For the relaxation of an open transition-metal face, settle the slab thickness before the functional. For its work function, the functional matters more. The $(10\bar{1}0)$ face of ruthenium shows both.

The measurements come from "Oxygen adsorption on the Ru (10 bar 1 0) surface: Anomalous coverage dependence" (1997, arXiv:cond-mat/9711105). In low-energy electron diffraction, layer spacings are adjusted until calculated spot intensities follow the measured ones as the beam energy varies. The clean crystal was measured at 430 K. An earlier set at 110 K had given an almost bulk-like top spacing and a poorer fit, which the authors put down to hydrogen from the residual gas. The work function is a handbook value that the paper cites without error, temperature or method.

Both quantities belong to the electronic ground state, so semilocal density-functional theory is the natural level. LDA should give a short lattice and a high work function, PBE a longer lattice and a lower work function; PBEsol was designed to improve lattices and surfaces. Each slab was built on its own functional's bulk lattice, and a six-plane PBE slab tests thickness. All runs used VASP 6.6.1.

| quantity | unit | measured | PBE: value, miss | PBEsol: value, miss | LDA: value, miss | PBE, thin slab of 6 planes: value, miss |
| --- | --- | --- | --- | --- | --- | --- |
| d12 change, Ru(10-10) | % | −10.0 ± 1.5 | −14.3, −4.3 | −13.9, −3.9 | −14.1, −4.1 | −18.7, −8.7 |
| d23 change, Ru(10-10) | % | 2.5 | −0.39, −2.89 | −0.48, −2.98 | −0.36, −2.86 | 2.00, −0.50 |
| work function, Ru(10-10) | eV | 5.10 | 4.78, −0.32 (−6.3 %) | 4.90, −0.20 (−3.9 %) | 5.14, +0.042 (+0.8 %) | 4.81, −0.29 (−5.7 %) |
| CPU time of the runs behind the values | min |  | 130 (EPYC 7R13) | 110 (EPYC 7R13) | 120 (EPYC 7R13) | 39 (EPYC 9R45) |

With twelve planes the three functionals agree on the first spacing to within 0.4 points, well inside the experimental error, so the row cannot rank them. Halving the slab moves the PBE result by 4.4 points. Deep inside the thick slabs the spacings come back to within about 1 % of bulk, which suggests, but does not prove, that twelve planes are enough. The thin slab comes close for the second spacing, but its first is the worst in the table, so that hit is luck.

All three thick slabs contract too much at the top, by about 0.03 Å. They leave out temperature and zero-point motion. The paper's own GGA calculation (PW91, eight layers of which only the top two were relaxed, a = 2.78 Å) gave −13.7 %, and −12.3 % once zero-point vibration and thermal expansion at 300 K were included. The authors call this agreement within the error bars, yet it is 2.3 points from a value quoted to ±1.5. The same shift would leave PBE about 3 points off, and the higher temperature of the measurement should take away a little more. Leftover hydrogen would also err in the right direction, but that is conjecture, since heating was meant to remove it.

The second spacing is less settled. Experiment finds an expansion, quoted without an error bar, while the thick slabs give a slight contraction and the paper's calculation −0.7 %. The paper speaks of good agreement here, although the signs differ. Bulk thermal expansion, a few tenths of a per cent, is too small to account for it. The diffraction fit used a fixed Debye temperature, which may have biased the spacings, but nothing here shows by how much. I would leave this miss open.

The LDA relaxation shows how such a slab is set up. `ISIF = 2` moves the atoms in a fixed cell, and `EDIFFG` sets the force at which it stops. The first two heights under `POSITION` give a top spacing of 0.663 Å, against 0.772 Å in the LDA bulk.

Input file:

```
=== INCAR ===
SYSTEM = Ru
ALGO = Normal
DIPOL = 0.5 0.5 0.500
EDIFF = 1E-6
EDIFFG = -0.02
ENCUT = 520
IBRION = 2
IDIPOL = 3
ISIF = 2
ISMEAR = 1
LASPH = .True.
LCHARG = .False.
LDIPOL = .True.
LREAL = .False.
LUSENCCL = .False.
LWAVE = .False.
NELM = 80
NSW = 80
PREC = Accurate
SIGMA = 0.1
=== KPOINTS ===
k-points
0
Gamma
  14 9 1
  0 0 0
=== POSCAR ===
Ru
1.0
    2.6745381300      0.0000000000      0.0000000000
    0.0000000000      4.2350900000      0.0000000000
    0.0000000000      0.0000000000     27.3531636200
Ru
12
Direct
    0.9999994400      0.7500000000      0.2741913200
    0.5000004200      0.2500000000      0.3024174600
    0.4999993900      0.7500000000      0.3588695600
    0.0000003700      0.2500000000      0.3870957000
    0.9999993400      0.7500000000      0.4435478100
    0.5000003200      0.2500000000      0.4717739500
    0.4999992900      0.7500000000      0.5282260500
    0.0000002800      0.2500000000      0.5564521900
    0.9999992400      0.7500000000      0.6129043000
    0.5000002300      0.2500000000      0.6411304400
    0.4999992000      0.7500000000      0.6975825400
    0.0000001800      0.2500000000      0.7258086800
=== PAW datasets ===
Ru_pv (LDA set)
```

Run as:

```
mpirun -np 1 vasp_std > vasp.out
```

Output ([...] marks what is left out):

```
--- OSZICAR ---
   1 F= -.12311433E+03 E0= -.12311417E+03  d E =-.123114E+03
   2 F= -.12321048E+03 E0= -.12320828E+03  d E =-.961472E-01
   3 F= -.12322310E+03 E0= -.12322005E+03  d E =-.108769E+00
[...]
   7 F= -.12323136E+03 E0= -.12322821E+03  d E =-.186102E-02
   8 F= -.12323212E+03 E0= -.12322900E+03  d E =-.756516E-03
   9 F= -.12323260E+03 E0= -.12322955E+03  d E =-.123689E-02
--- OUTCAR ---
 The point group associated with its full space group is D_2h.
 Subroutine INISYM returns: Found  8 space group operations
[...]
  in kB      -22.8365683    -24.8667062     -0.5665454      0.0000000     -0.0000000      0.0000000
  external PRESSURE =     -16.0899400 kB  Pullay stress =       0.0000000 kB
[...]
 VOLUME and BASIS-vectors are now :
  energy-cutoff  :      520.00
  volume of cell :      309.83
      direct lattice vectors                 reciprocal lattice vectors
     2.674538130  0.000000000  0.000000000     0.373896333  0.000000000  0.000000000
     0.000000000  4.235090000  0.000000000     0.000000000  0.236122491  0.000000000
     0.000000000  0.000000000 27.353163620     0.000000000  0.000000000  0.036558842
[...]
 POSITION                                       TOTAL-FORCE (eV/Angst)
      2.67454      3.17632      7.60545        -0.000000      0.000000     -0.006843
      1.33727      1.05877      8.26843         0.000000      0.000000      0.011788
      1.33727      3.17632      9.80698        -0.000000      0.000000     -0.011137
      0.00000      1.05877     10.57583        -0.000000      0.000000     -0.003512
      2.67454      3.17632     12.13510         0.000000      0.000000      0.003990
      1.33727      1.05877     12.90348        -0.000000      0.000000     -0.000700
      1.33727      3.17632     14.44968         0.000000      0.000000      0.000700
      0.00000      1.05877     15.21806         0.000000      0.000000     -0.003990
      2.67454      3.17632     16.77733         0.000000      0.000000      0.003512
      1.33727      1.05877     17.54618        -0.000000      0.000000      0.011137
      1.33727      3.17632     19.08473        -0.000000      0.000000     -0.011788
      0.00000      1.05877     19.74771         0.000000      0.000000      0.006843
[...]
  FREE ENERGIE OF THE ION-ELECTRON SYSTEM (eV)
  free  energy   TOTEN  =      -123.2325992077 eV
  energy  without entropy=     -123.2234614166  energy(sigma->0) =     -123.22955328
[...]
 reached required accuracy - stopping structural energy minimisation
[...]
```

Time: 1.6 h of wall time (1.6 h of CPU time) on 1 × NVIDIA H100 80GB with 1 MPI rank of AMD EPYC 7R13 (Zen 3), shared host; peak memory 1.9 GiB.

The LDA cell has 3 % less volume than the database cell from which the bulk relaxation started, and the slab inherits this. The relaxation hardly suffers, being a percentage of LDA's own bulk spacing. The work function may.

That work function comes from a second run on the relaxed slab. `LVHAR` and `LVACPOTAV` supply the vacuum level, which is the same on both sides, as it should be for a symmetric slab. Subtracting the Fermi energy from 9.447 eV gives 5.14 eV.

Input:

```
=== INCAR ===
SYSTEM = Ru
ALGO = Normal
DIPOL = 0.5 0.5 0.500
EDIFF = 1E-6
ENCUT = 520
ICORELEVEL = 1
IDIPOL = 3
ISIF = 2
ISMEAR = 1
LASPH = .True.
LCHARG = .False.
LDIPOL = .True.
LREAL = .False.
LUSENCCL = .False.
LVACPOTAV = .True.
LVHAR = .True.
LWAVE = .False.
NBANDS = 96
NELM = 80
PREC = Accurate
SIGMA = 0.1
=== KPOINTS ===
k-points
0
Gamma
  14 9 1
  0 0 0
=== POSCAR ===
Ru
1.0
    2.6745381300      0.0000000000      0.0000000000
    0.0000000000      4.2350900000      0.0000000000
    0.0000000000      0.0000000000     27.3531636200
  Ru
    12
Direct
     0.9999994400000034    0.7500000000000000    0.2780464243166454
     0.5000004199999992    0.2500000000000000    0.3022843040361144
     0.4999993899999993    0.7500000000000000    0.3585318521544430
     0.0000003700000022    0.2500000000000000    0.3866402669585424
     0.9999993400000022    0.7500000000000000    0.4436452904679726
     0.5000003199999981    0.2500000000000000    0.4717363169175692
     0.4999992899999981    0.7500000000000000    0.5282636830824309
     0.0000002800000019    0.2500000000000000    0.5563547095320275
     0.9999992400000011    0.7500000000000000    0.6133597330414575
     0.5000002299999977    0.2500000000000000    0.6414681478455571
     0.4999991999999978    0.7500000000000000    0.6977156959638858
     0.0000001800000007    0.2500000000000000    0.7219535756833546
=== PAW datasets ===
Ru_pv (LDA set)
[the cell comes from an earlier relaxation]
```

Run as:

```
mpirun -np 1 vasp_std > vasp.out
```

What it prints ([...] marks what is left out):

```
--- OSZICAR ---
N       E                     dE             d eps       ncg     rms          rms(c)
[...]
DAV:  33    -0.123232599502E+03   -0.16912E-05   -0.10686E-07  4520   0.141E-03    0.188E-03
DAV:  34    -0.123232599870E+03   -0.36773E-06   -0.36103E-08  4408   0.568E-04
   1 F= -.12323260E+03 E0= -.12322955E+03  d E =-.913929E-02
--- OUTCAR ---
 The point group associated with its full space group is D_2h.
 Subroutine INISYM returns: Found  8 space group operations
[...]
  in kB      -22.8214824    -24.8474401     -0.5514249      0.0000000      0.0000000      0.0000000
  external PRESSURE =     -16.0734491 kB  Pullay stress =       0.0000000 kB
[...]
 VOLUME and BASIS-vectors are now :
  energy-cutoff  :      520.00
  volume of cell :      309.83
      direct lattice vectors                 reciprocal lattice vectors
     2.674538130  0.000000000  0.000000000     0.373896333  0.000000000  0.000000000
     0.000000000  4.235090000  0.000000000     0.000000000  0.236122491  0.000000000
     0.000000000  0.000000000 27.353163620     0.000000000  0.000000000  0.036558842
[...]
 POSITION                                       TOTAL-FORCE (eV/Angst)
      2.67454      3.17632      7.60545         0.000000      0.000000     -0.006958
      1.33727      1.05877      8.26843        -0.000000      0.000000      0.011700
      1.33727      3.17632      9.80698         0.000000      0.000000     -0.011302
[...]
      1.33727      3.17632     19.08473        -0.000000      0.000000     -0.011700
      0.00000      1.05877     19.74771        -0.000000      0.000000      0.006958
[...]
  FREE ENERGIE OF THE ION-ELECTRON SYSTEM (eV)
  free  energy   TOTEN  =      -123.2325998700 eV
  energy  without entropy=     -123.2234605752  energy(sigma->0) =     -123.22955344
[...]
 Fermi energy:         4.3050541073
 dipolmoment           0.000000      0.000000     -0.000000 electrons x Angstroem
 vacuum level on the upper side and lower side of the slab         9.447         9.447
[1s core levels in eV, from OUTCAR, in the order of POSCAR]
  -21805.559 -21805.797 -21805.954 -21805.888 -21805.792 -21805.810 -21805.810 -21805.792 -21805.888 -21805.954 -21805.797 -21805.559
```

It took 27 min of wall time (26 min of CPU time) on 1 × NVIDIA H100 80GB with 1 MPI rank of AMD EPYC 7R13 (Zen 3), shared host; peak memory 1.9 GiB.

LDA lands within 0.05 eV of the handbook value, while PBEsol falls 0.20 eV short and PBE 0.32 eV. Thickness is not to blame, as the thin PBE slab differs by only 0.03 eV, and the missing spin-orbit coupling should count for hundredths of an eV. A low GGA work function is the usual bias, and the paper's PW91 value, 4.88 eV, is low too. It differs from PBE by nearly as much as PBEsol does, so I would not separate those two on this evidence. Part of LDA's success may come from its compressed lattice; an LDA slab at the measured lattice would tell. The whole order rests on one cited number, however. As recalled, a later compilation puts this open face several tenths of an eV lower, near or below the PBE value, which would reverse the ranking.

Cost does not decide between the functionals: each twelve-plane chain took about two hours of CPU time alongside one GPU, with no resolvable difference.

For other open faces of hexagonal metals, the thickness test carries over. So, probably, does some excess contraction in static slabs, since the paper reports similar deviations for Ru(0001). The measured contraction itself is not special to ruthenium: the paper cites about 10 % for the same face of rhenium and cobalt. A low GGA work function is common among transition metals, but this face shows it only if the handbook value holds. LDA's close hit should not be counted on elsewhere, and cobalt would also need spin polarisation.
